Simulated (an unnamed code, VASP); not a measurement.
# Al7Ga4P13O48 (P_Al): VASP beside the unnamed code

One calculation is typed for both programs; each brings its own data sets. How far apart do they land? The cell is taken from a series of runs on this material, whose earlier steps may have relaxed, scaled, displaced or heated it; both programs get it as it stands.

Method: plane waves, with VASP 6.6.1 beside it; PBEsol and r2SCAN, in the unnamed code.

## Step 1: The starting structure

The cell holds 72 atoms: 13 P, 7 Al, 4 Ga and 48 O. Cell: a = 9.916 Å, b = 9.916 Å, c = 11.035 Å, α = 90.6°, β = 90.6°, γ = 60.3°. It derives from Al2GaP3O12 (Al2GaP3O12 (C2)). Nearest the centre at fractional (0.269, 0.501, 0.167): P1 at 0.33 Å, O26 at 1.41 Å, O42 at 1.43 Å, O47 at 1.79 Å, O31 at 1.82 Å, P4 at 2.93 Å, P5 at 2.96 Å, P13 at 3.20 Å.

Coordinates:

```
P Al Ga O
1.0
     8.57541   -4.97795   -0.04272
     8.57541    4.97795   -0.04272
    -0.08387    0.00000   11.03430
P Al Ga O
13 7 4 48
Cartesian
  6.2927 1.3162 1.7911
  4.2121 0.0174 10.9098
  2.2736 -1.3495 7.4137
  6.2142 -1.1531 3.5821
  8.4190 2.6023 0.0043
  6.5215 1.1750 7.3355
  10.5712 1.1642 3.6295
  8.5113 -2.3662 10.9825
  6.5936 -3.8159 7.2475
  10.5114 -3.7958 3.6172
  12.7482 0.1520 10.9675
  10.8201 -1.2896 7.3131
  14.9074 -1.2767 3.6847
  1.9880 1.1875 9.1489
  10.8257 3.6320 1.8255
  14.7292 -1.2847 9.0446
  10.8822 -1.3475 1.7933
  6.1929 -1.4023 9.1163
  6.5706 -3.7803 1.7779
  10.4004 1.1149 9.2073
  4.1861 0.1775 5.5586
  8.5835 2.6417 5.5120
  8.5538 -2.2386 5.4118
  12.8436 0.1176 5.4679
  5.5798 1.2117 6.1133
  6.6824 -0.1097 2.4385
  4.6407 -0.9703 9.8289
  2.8359 1.2137 4.9139
  1.7532 -0.4187 8.5210
  3.6815 -0.7048 1.0737
  5.6495 0.7217 0.3129
  6.6669 -0.2433 7.8972
  4.8368 -0.7179 4.0717
  3.2711 1.0887 10.3636
  1.7648 -0.2487 3.1330
  3.6838 -0.9140 6.9370
  9.9124 3.6993 6.1522
  11.1326 2.0654 2.5136
  8.9059 1.6267 10.0169
  7.3162 3.8215 4.8932
  5.9521 2.0921 8.4303
  7.7219 1.7224 1.1632
  9.4957 3.4263 0.6886
  10.9274 2.2098 7.9458
  9.1885 1.6632 4.0931
  7.2809 3.5184 10.4441
  6.4271 2.1876 3.2699
  7.9248 1.6448 6.8941
  9.9033 -1.2052 6.0730
  11.1346 -2.9264 2.5090
  9.1157 -3.2359 9.8748
  7.2727 -1.1132 4.6815
  5.9788 -2.9475 8.3524
  8.0710 -3.3045 1.0487
  9.6469 -1.4229 0.5519
  10.9979 -2.7366 7.7904
  9.1147 -3.2589 4.0037
  7.3767 -1.5137 10.4005
  6.1099 -2.5046 2.8997
  7.9648 -3.2566 6.8116
  14.2497 1.1672 5.9638
  15.3064 -0.3675 2.5211
  13.2788 -0.6668 9.7799
  11.5448 1.2051 4.8223
  10.2197 -0.4518 8.4562
  12.3654 -0.8138 1.0378
  13.9301 1.0674 0.4930
  15.3594 -0.2557 7.7726
  13.4652 -1.0016 4.1341
  11.5850 1.0349 10.4928
  10.4024 -0.2572 3.0775
  12.2243 -0.7704 6.9282
```

## Step 2: VASP: single point, PBEsol, pair 1

A single point takes one fixed geometry, so differences don't come from the geometry; what else differs is listed under the comparison.

Lines of VASP's logs that name or quote its potential files are left out.

Contents of INCAR:

```
SYSTEM = Al7Ga4P13O48
PREC = Accurate
ENCUT = 520
EDIFF = 1E-06
NELM = 120
ISMEAR = -1
SIGMA = 0.01
LREAL = Auto
ALGO = Normal
GGA = PS
NBANDS = 264
LORBIT = 11
LWAVE = .FALSE.
LCHARG = .FALSE.
ISIF = 2
ISYM = 0
LASPH = .TRUE.
GGA_COMPAT = .FALSE.
EFERMI = MIDGAP
KPAR = 4
```

Contents of POSCAR:

```
Al7Ga4P13O48
1.0
    8.5754128112     -4.9779479945     -0.0427180058
    8.5754128112      4.9779479945     -0.0427180058
   -0.0838676572      0.0000000000     11.0343038487
P Al Ga O
13 7 4 48
Direct
    0.2355103344      0.4999077628      0.1651679120
    0.2486879235      0.2521830483      0.9906559004
    0.2714023971      0.0003065346      0.6729251834
    0.4797471232      0.2481063411      0.3274473287
    0.2295127046      0.7522851073      0.0041920417
    0.2654909283      0.5015254863      0.6677572451
    0.5010668659      0.7349312728      0.3337167609
    0.7388134983      0.2634788307      0.9991876449
    0.7709540786      0.0043966364      0.6598192298
    0.9957713710      0.2332454750      0.3325757232
    0.7329213794      0.7634576133      0.9997422236
    0.7636778125      0.5046155831      0.6676696545
    0.9990950027      0.7426199419      0.3406781516
    0.0006992599      0.2392436158      0.8300607051
    0.2672330443      0.9968473047      0.1703343647
    0.9918877072      0.7338077747      0.8263569945
    0.7706675745      0.4999658528      0.1674412261
    0.5059887048      0.2242938471      0.8290037073
    0.7636063486      0.0042070905      0.1640962503
    0.4985266741      0.7224921409      0.8391550786
    0.2287171205      0.2643769576      0.5056613527
    0.2375959527      0.7682750755      0.5034237006
    0.7260109187      0.2763020613      0.4943319205
    0.7395053287      0.7631266377      0.5013504511
    0.2063485821      0.4497705205      0.5565700910
    0.4017426149      0.3797019046      0.2240203595
    0.3724133221      0.1774847670      0.8928833282
    0.0456314853      0.2894378182      0.4466267264
    0.1480554747      0.0639468962      0.7730454077
    0.2859310803      0.1443496449      0.0989740199
    0.2570591397      0.4020396988      0.0309098820
    0.4166722253      0.3678027291      0.7187334454
    0.3559367461      0.2117222459      0.3712034633
    0.0859790524      0.3046780557      0.9407254288
    0.1292752731      0.0793067488      0.2847422056
    0.3096809412      0.1260667178      0.6303588202
    0.2091317872      0.9522702034      0.5620467537
    0.4427818315      0.8577006127      0.2328298548
    0.3603406331      0.6871135533      0.9118517880
    0.0449192767      0.8126046451      0.4467731216
    0.1406518454      0.5609328303      0.7667209325
    0.2777625644      0.6237778902      0.1089077044
    0.2098385752      0.8981338205      0.0666953990
    0.4187218124      0.8626406351      0.7250573044
    0.3705235282      0.7046377829      0.3751070279
    0.0757754857      0.7825627443      0.9498369622
    0.1564778238      0.5959301542      0.2992516793
    0.2999293858      0.6303477434      0.6283893658
    0.7011907716      0.4590872724      0.5548678673
    0.9442872576      0.3564140794      0.2324184873
    0.8609223818      0.2108780980      0.8990645478
    0.5379500107      0.3143248504      0.4275676613
    0.6483710324      0.0562625712      0.7596745716
    0.8029869144      0.1391628951      0.0986869072
    0.7056590382      0.4198222547      0.0543731041
    0.9195946945      0.3698484996      0.7110071325
    0.8605669711      0.2059044208      0.3669695114
    0.5867760960      0.2826939407      0.9459271763
    0.6091118198      0.1059771135      0.2655580818
    0.7945316247      0.1403327026      0.6209327423
    0.7162813777      0.9507618165      0.5469294291
    0.9305252049      0.8566902136      0.2353993847
    0.8455811557      0.7116206944      0.8923437398
    0.5542551457      0.7963408599      0.4422522195
    0.6450182517      0.5542630863      0.7709964386
    0.8032071636      0.6397282102      0.0996352587
    0.7052533779      0.9196741480      0.0509699801
    0.9247155338      0.8733436201      0.7113618737
    0.8875741449      0.6863641052      0.3807561676
    0.5762021421      0.7841013803      0.9561877002
    0.6337435736      0.5820840778      0.2836074193
    0.7932257533      0.6384719910      0.6334199496
```

Contents of KPOINTS:

```
Points of the shifted mesh
8
Reciprocal
 0.2500000000  0.2500000000  0.2500000000 1
 0.2500000000  0.2500000000  0.7500000000 1
 0.2500000000  0.7500000000  0.2500000000 1
 0.2500000000  0.7500000000  0.7500000000 1
 0.7500000000  0.2500000000  0.2500000000 1
 0.7500000000  0.2500000000  0.7500000000 1
 0.7500000000  0.7500000000  0.2500000000 1
 0.7500000000  0.7500000000  0.7500000000 1
```

The projector-augmented-wave data sets are P, Al, Ga_d and O (PBE family, release 64).

The run is started by

```
> mpirun -np 8 vasp_std
```

Numbers of over 12 decimals in the logs are rounded to 6 here.

The log of the run:

```text
[banner, memory and clock lines left out]
running    8 mpi-ranks, on    1 nodes
[...]
|                                                                             |
|           W    W    AA    RRRRR   N    N  II  N    N   GGGG   !!!           |
|           W    W   A  A   R    R  NN   N  II  NN   N  G    G  !!!           |
|           W    W  A    A  R    R  N N  N  II  N N  N  G       !!!           |
|           W WW W  AAAAAA  RRRRR   N  N N  II  N  N N  G  GGG   !            |
|           WW  WW  A    A  R   R   N   NN  II  N   NN  G    G                |
|           W    W  A    A  R    R  N    N  II  N    N   GGGG   !!!           |
|                                                                             |
|     For optimal performance we recommend to set                             |
|       NCORE = 2 up to number-of-cores-per-socket                            |
|     NCORE specifies how many cores store one orbital (NPAR=cpu/NCORE).      |
|     This setting can greatly improve the performance of VASP for DFT.       |
[...]
|                                                                             |
|     You enforced a specific xc type in the INCAR file but a different       |
|     [... a line on the potential file left out ...]
|     I HOPE YOU KNOW WHAT YOU ARE DOING!                                     |
|                                                                             |

 LDA part: xc-table for (Slater+PW92), standard interpolation
 POSCAR, INCAR and KPOINTS ok, starting setup
[...]
entering main loop
       N       E                     dE             d eps       ncg     rms          rms(c)
DAV:   1     0.547074498917E+04    0.54707E+04   -0.18650E+05  4224   0.175E+03
DAV:   2     0.277156132788E+03   -0.51936E+04   -0.49153E+04  5128   0.473E+02
DAV:   3    -0.539900826615E+03   -0.81706E+03   -0.79859E+03  5040   0.206E+02
DAV:   4    -0.604243426990E+03   -0.64343E+02   -0.63904E+02  6360   0.581E+01
[...]
DAV:  15    -0.540051026267E+03   -0.34215E-05   -0.53080E-05  6296   0.419E-02    0.851E-03
DAV:  16    -0.540051026261E+03    0.63228E-08   -0.25895E-05  5208   0.185E-02    0.573E-03
DAV:  17    -0.540051025700E+03    0.56125E-06   -0.52214E-06  4528   0.120E-02
   1 F= -.54005103E+03 E0= -.54005103E+03  d E =-.415255E-17
```

Parts of OUTCAR (step 2):

```text
 POSITION                                       TOTAL-FORCE (eV/Angst)
 -----------------------------------------------------------------------------------
      6.29266      1.31616      1.79110        -4.541958      2.541948     -0.103783
      4.21209      0.01740     10.90980         2.539369      1.033192      0.813473
      2.27358     -1.34950      7.41365         0.036671      0.038497      0.012253
      6.21418     -1.15310      3.58206         0.451484      1.171927     -1.409754
      8.41897      2.60233      0.00432        -0.833989     -0.949502      1.422553
      6.52148      1.17497      7.33547        -0.062980      0.035926     -0.007183
     10.57121      1.16416      3.62953        -0.249392      0.070221     -0.132546
      8.51127     -2.36619     10.98252        -0.183176      0.158201      0.122848
      6.59361     -3.81588      7.24752        -0.018965     -0.050011     -0.081597
     10.51143     -3.79581      3.61724         0.192064      0.014775     -0.294895
     12.74822      0.15201     10.96754         0.090501     -0.196175      0.308340
     10.82014     -1.28960      7.31309         0.054633     -0.009645     -0.030616
     14.90735     -1.27672      3.68474         0.517794     -2.688628     -0.811370
      1.98799      1.18746      9.14889         0.254999     -0.090689      0.353299
[...]
-----------------------------------------------------------------------------------
    total drift:                               -0.003055      0.003498      0.019900

  FREE ENERGIE OF THE ION-ELECTRON SYSTEM (eV)
  ---------------------------------------------------
  free  energy   TOTEN  =      -540.0510256997 eV

  energy  without entropy=     -540.0510256997  energy(sigma->0) =     -540.05102570

[... 2 further parts left out ...]
[key lines of the parts left out:]
E-fermi :   5.6137
```

The run ends at a pressure of 0.30 GPa, with forces up to 5.2 eV/Å.

## Step 3: unnamed code: single point, PBEsol, pair 1

The unnamed code runs on its default PAW (the set named soft_2) files.

The same cell, functional, mesh and smearing now go to the unnamed code.

Contents of input.yaml:

```yaml
crystal:
  checkpoint: "../qp1_M1.relax.run"
  host: checkpoint
basis:
  ecutwfc: 420
  xc_grid: 2
hamiltonian:
  xc: pbesol
kpoints:
  mp_grid: { grid: [2, 2, 2], shift: [0.5, 0.5, 0.5] }
scf:
  occupations: { method: fermi_dirac, width: 0.01 }
  max_iter: 60
output:
  forces: true
  eigenvalues: true
  charged_corrections: { defect_position: [0.268714, 0.50058, 0.167422] }
checkpoint:
  read: "../qp1_M1.relax.run"
  write: "../qp1_M1.point_neutral.run"
  compress: false
  write_wavefunctions: false
  write_every: 100000
```

The run is started by

```
> dft run input.yaml --threads 4 --pin off --max-ram 7536MiB --backend cpu --events-out ev --progress --plain --runs-dir out
```

The log of the run:

```text
Warning: checkpoint.read: spin treatment differs: saved collinear, current unpolarized; the saved charge density seeds this run and the saved magnetisation is not carried: this deck is unpolarised; the saved density holds an absolute magnetisation of 1.1e0 μB; saved orbitals and DFT+U occupations are not carried; the saved PAW projector densities are carried summed over spin
checkpoint.read: the saved state was converged at a total charge of 1 e, and this run's is 0 e: a saved density that it takes is scaled to its electron count
crystal.checkpoint: the structure is that of <dir>, a `relax` run, at its step 24: its result, under pbesol at a charge of 1 e; 72 atoms read, 0 with a starting moment; this deck's charge is 0 e; crystal.structure_sha256 for this input is
Engine: dft, aarch64-unknown-linux-gnu
Pseudopotentials: kind: paw
Pseudopotential: P, paw, valence charge 5, recommended cutoff 420 eV (normal), P.paw
Pseudopotential: Al, paw, valence charge 3, recommended cutoff 420 eV (normal), Al.paw
Pseudopotential: Ga, paw, valence charge 13, recommended cutoff 420 eV (normal), Ga.paw
Pseudopotential: O, paw, valence charge 6, recommended cutoff 420 eV (normal), O.paw
Functional definition: PBEsol
  exchange = pbesol_x
  correlation = pbesol_c
Crystal: 72 atoms, lattice volume = 942.028 Å³
Basis set: ecut = 420 eV, 18429 PW (Γ), exchange–correlation on 144×144×150 points (8 copies of the dense FFT grid, shifted against one another)
Bands: 285, of which v1, the nominal top of the filled ones, is band 213 counted from 1 (212 counted from 0)
Symmetry: 1 space group operations
Space group: P1 (ITA 1), of the structure as read, at distance tolerance 9.8e-5 Å
k-points: 4 of 8 (time reversal used)
Non-local potential: P, projectors of the file, l = 0: 2, l = 1: 2, l = 2: 2
Non-local potential: Al, projectors of the file, l = 0: 2, l = 1: 2, l = 2: 1
Non-local potential: Ga, projectors of the file, l = 0: 2, l = 1: 2, l = 2: 3, l = 3: 1
Non-local potential: O, projectors of the file, l = 0: 2, l = 1: 2, l = 2: 1
PAW form: soft (Blöchl's): semilocal exchange-correlation on the pseudo side does not see the compensation charge
PAW frozen core: P, regenerated for the run's functional, and the local potential with it (the file was generated under x = pbe(κ = 0.804, μ = 0.219515), c = pbe(β = 0.066725))
PAW frozen core: Al, regenerated for the run's functional, and the local potential with it (the file was generated under x = pbe(κ = 0.804, μ = 0.219515), c = pbe(β = 0.066725))
PAW frozen core: Ga, regenerated for the run's functional, and the local potential with it (the file was generated under x = pbe(κ = 0.804, μ = 0.219515), c = pbe(β = 0.066725))
PAW frozen core: O, regenerated for the run's functional, and the local potential with it (the file was generated under x = pbe(κ = 0.804, μ = 0.219515), c = pbe(β = 0.066725))
PAW one-centre angular grid: P, 110 points (default); XC on 64 Gauss nodes
PAW one-centre angular grid: Al, 110 points (default); XC on 64 Gauss nodes
PAW one-centre angular grid: Ga, 590 points (default); XC on 64 Gauss nodes
PAW one-centre angular grid: O, 110 points (default); XC on 64 Gauss nodes
Initial density: read from a saved state, or passed on in memory by an earlier SCF of this step, an earlier step, the calling program or the single point that the run made first
Initial wavefunctions: pseudopotential atomic-orbital guess
Functional: x = pbesol(κ = 0.804, μ = 0.123457), c = pbesol(β = 0.046)
iter 1 solved again at ethr=8.11e-4 eV; its pass at ethr=3.10e-3 eV (dr2=3.45e0 eV) is discarded
SCF iter   1: F=—  HF=-55237.538953 eV  |F-HF|=—  |Δ(HF+E_count)|=         —  Δρ=1.25e-2  dr2=3.43e0  ethr=8.11e-4  ⟨swp⟩=4.0  Hψ=7647  notcnv=0
preconditioner: auto → Resta (q_TF=auto, 2.390 Å⁻¹)  ε∞=3.2  [insulator: Δε(μ)=2.921 eV  Ē_g=16.852 eV  σ=0.010 eV  W_gap=1.00  n_scr=218 (ndim 8)  ℏωp=25.0 eV  f_vac=0.142  D(μ)=0.00/eV (n_scr^D=0)  ε∞_Penn≈3.2]
SCF iter   2: F=—  HF=-55236.538563 eV  |F-HF|=—  |Δ(HF+E_count)|=    1.00e0  Δρ=5.49e-3  dr2=6.75e-1  ethr=8.05e-4  ⟨swp⟩=5.2  Hψ=2175  notcnv=0
SCF iter   3: F=—  HF=-55236.318218 eV  |F-HF|=—  |Δ(HF+E_count)|=   2.20e-1  Δρ=2.48e-3  dr2=7.26e-2  ethr=1.58e-4  ⟨swp⟩=3.0  Hψ=2020  notcnv=0  defer=270
SCF iter   4: F=—  HF=-55236.303944 eV  |F-HF|=—  |Δ(HF+E_count)|=   1.43e-2  Δρ=1.23e-3  dr2=1.57e-2  ethr=1.70e-5  ⟨swp⟩=3.0  Hψ=1848  notcnv=0  defer=114
automatic band count: iteration 4 solves 246 bands in place of 285: the levels show a gap, and the empty bands left out lie too high to hold charge; the band table lists the bands solved (type scf.n_extra_bands for more)
SCF iter   5: F=—  HF=-55236.304756 eV  |F-HF|=—  |Δ(HF+E_count)|=   8.12e-4  Δρ=7.77e-4  dr2=7.44e-3  ethr=3.68e-6  ⟨swp⟩=3.0  Hψ=1709  notcnv=0  defer=114
[...]
k-point 1: bands = [... 209 lower, 2.3882, 2.5323, 2.6156, 6.9937, 7.8021, 8.5711, 8.7200, 8.8321, ... 29 higher]
  k-point 2: bands = [... 209 lower, 2.3768, 2.5150, 2.6223, 7.0288, 7.9969, 8.4473, 8.5143, 8.9709, ... 29 higher]
  k-point 3: bands = [... 209 lower, 2.3856, 2.5116, 2.6293, 7.0330, 7.9803, 8.4453, 8.5201, 8.9694, ... 29 higher]
```

It took 84 s on 4 threads of Arm Neoverse V1, shared host; peak memory 4.6 GiB.

## Step 4: Comparison

Known differences besides the potentials themselves: the cutoff is 420 eV in the unnamed code and 520 eV in VASP (PREC = Accurate, projectors in real space); the unnamed code makes its cores anew for this functional, VASP keeps those of its PBE data sets. Total energies have different zeros and are not compared.

Compared:

```csv
quantity,unnamed code,VASP,difference
gap on the k mesh (eV),0.753,0.771,-0.018
```

Forces on 8 of the 72 atoms, those with the largest forces and the largest differences (eV/Å; atoms numbered as in POSCAR):

| atom | unnamed code x, y, z | VASP x, y, z |
| --- | --- | --- |
| P1 | -4.615, 2.576, -0.102 | -4.542, 2.542, -0.104 |
| P2 | 2.551, 1.040, 0.802 | 2.539, 1.033, 0.813 |
| P4 | 0.442, 1.177, -1.349 | 0.451, 1.172, -1.410 |
| P13 | 0.507, -2.692, -0.794 | 0.518, -2.689, -0.811 |
| O26 | 0.840, -2.097, 1.165 | 0.796, -2.065, 1.182 |
| O31 | -1.222, -2.278, -3.175 | -1.228, -2.291, -3.180 |
| O42 | 2.273, 0.326, -1.116 | 2.221, 0.342, -1.136 |
| O47 | 1.246, 2.256, 3.186 | 1.249, 2.271, 3.189 |

The forces differ by 20 meV/Å r.m.s., which is 2.8 % of the r.m.s. force of 0.702 eV/Å (both taken over all components). A gap on the mesh is an upper bound, since the band edges may lie between its points.

(Part 1 of 2 ends here.)

[Lines on the potential files, build, host, timing and source positions are cut from VASP's logs without a mark.]

[Logs are printed without paths, hosts, clocks, repeated set-up lines and the standing remarks that a program may print on its own settings, such as how far it seeks lower states.]

[Hosts, paths, dates, database ids (printed as entryN), source tags and the programs' standing remarks are cut or masked in the printed files.]

[VASP runs that did not converge can be left out without a line of their own.]
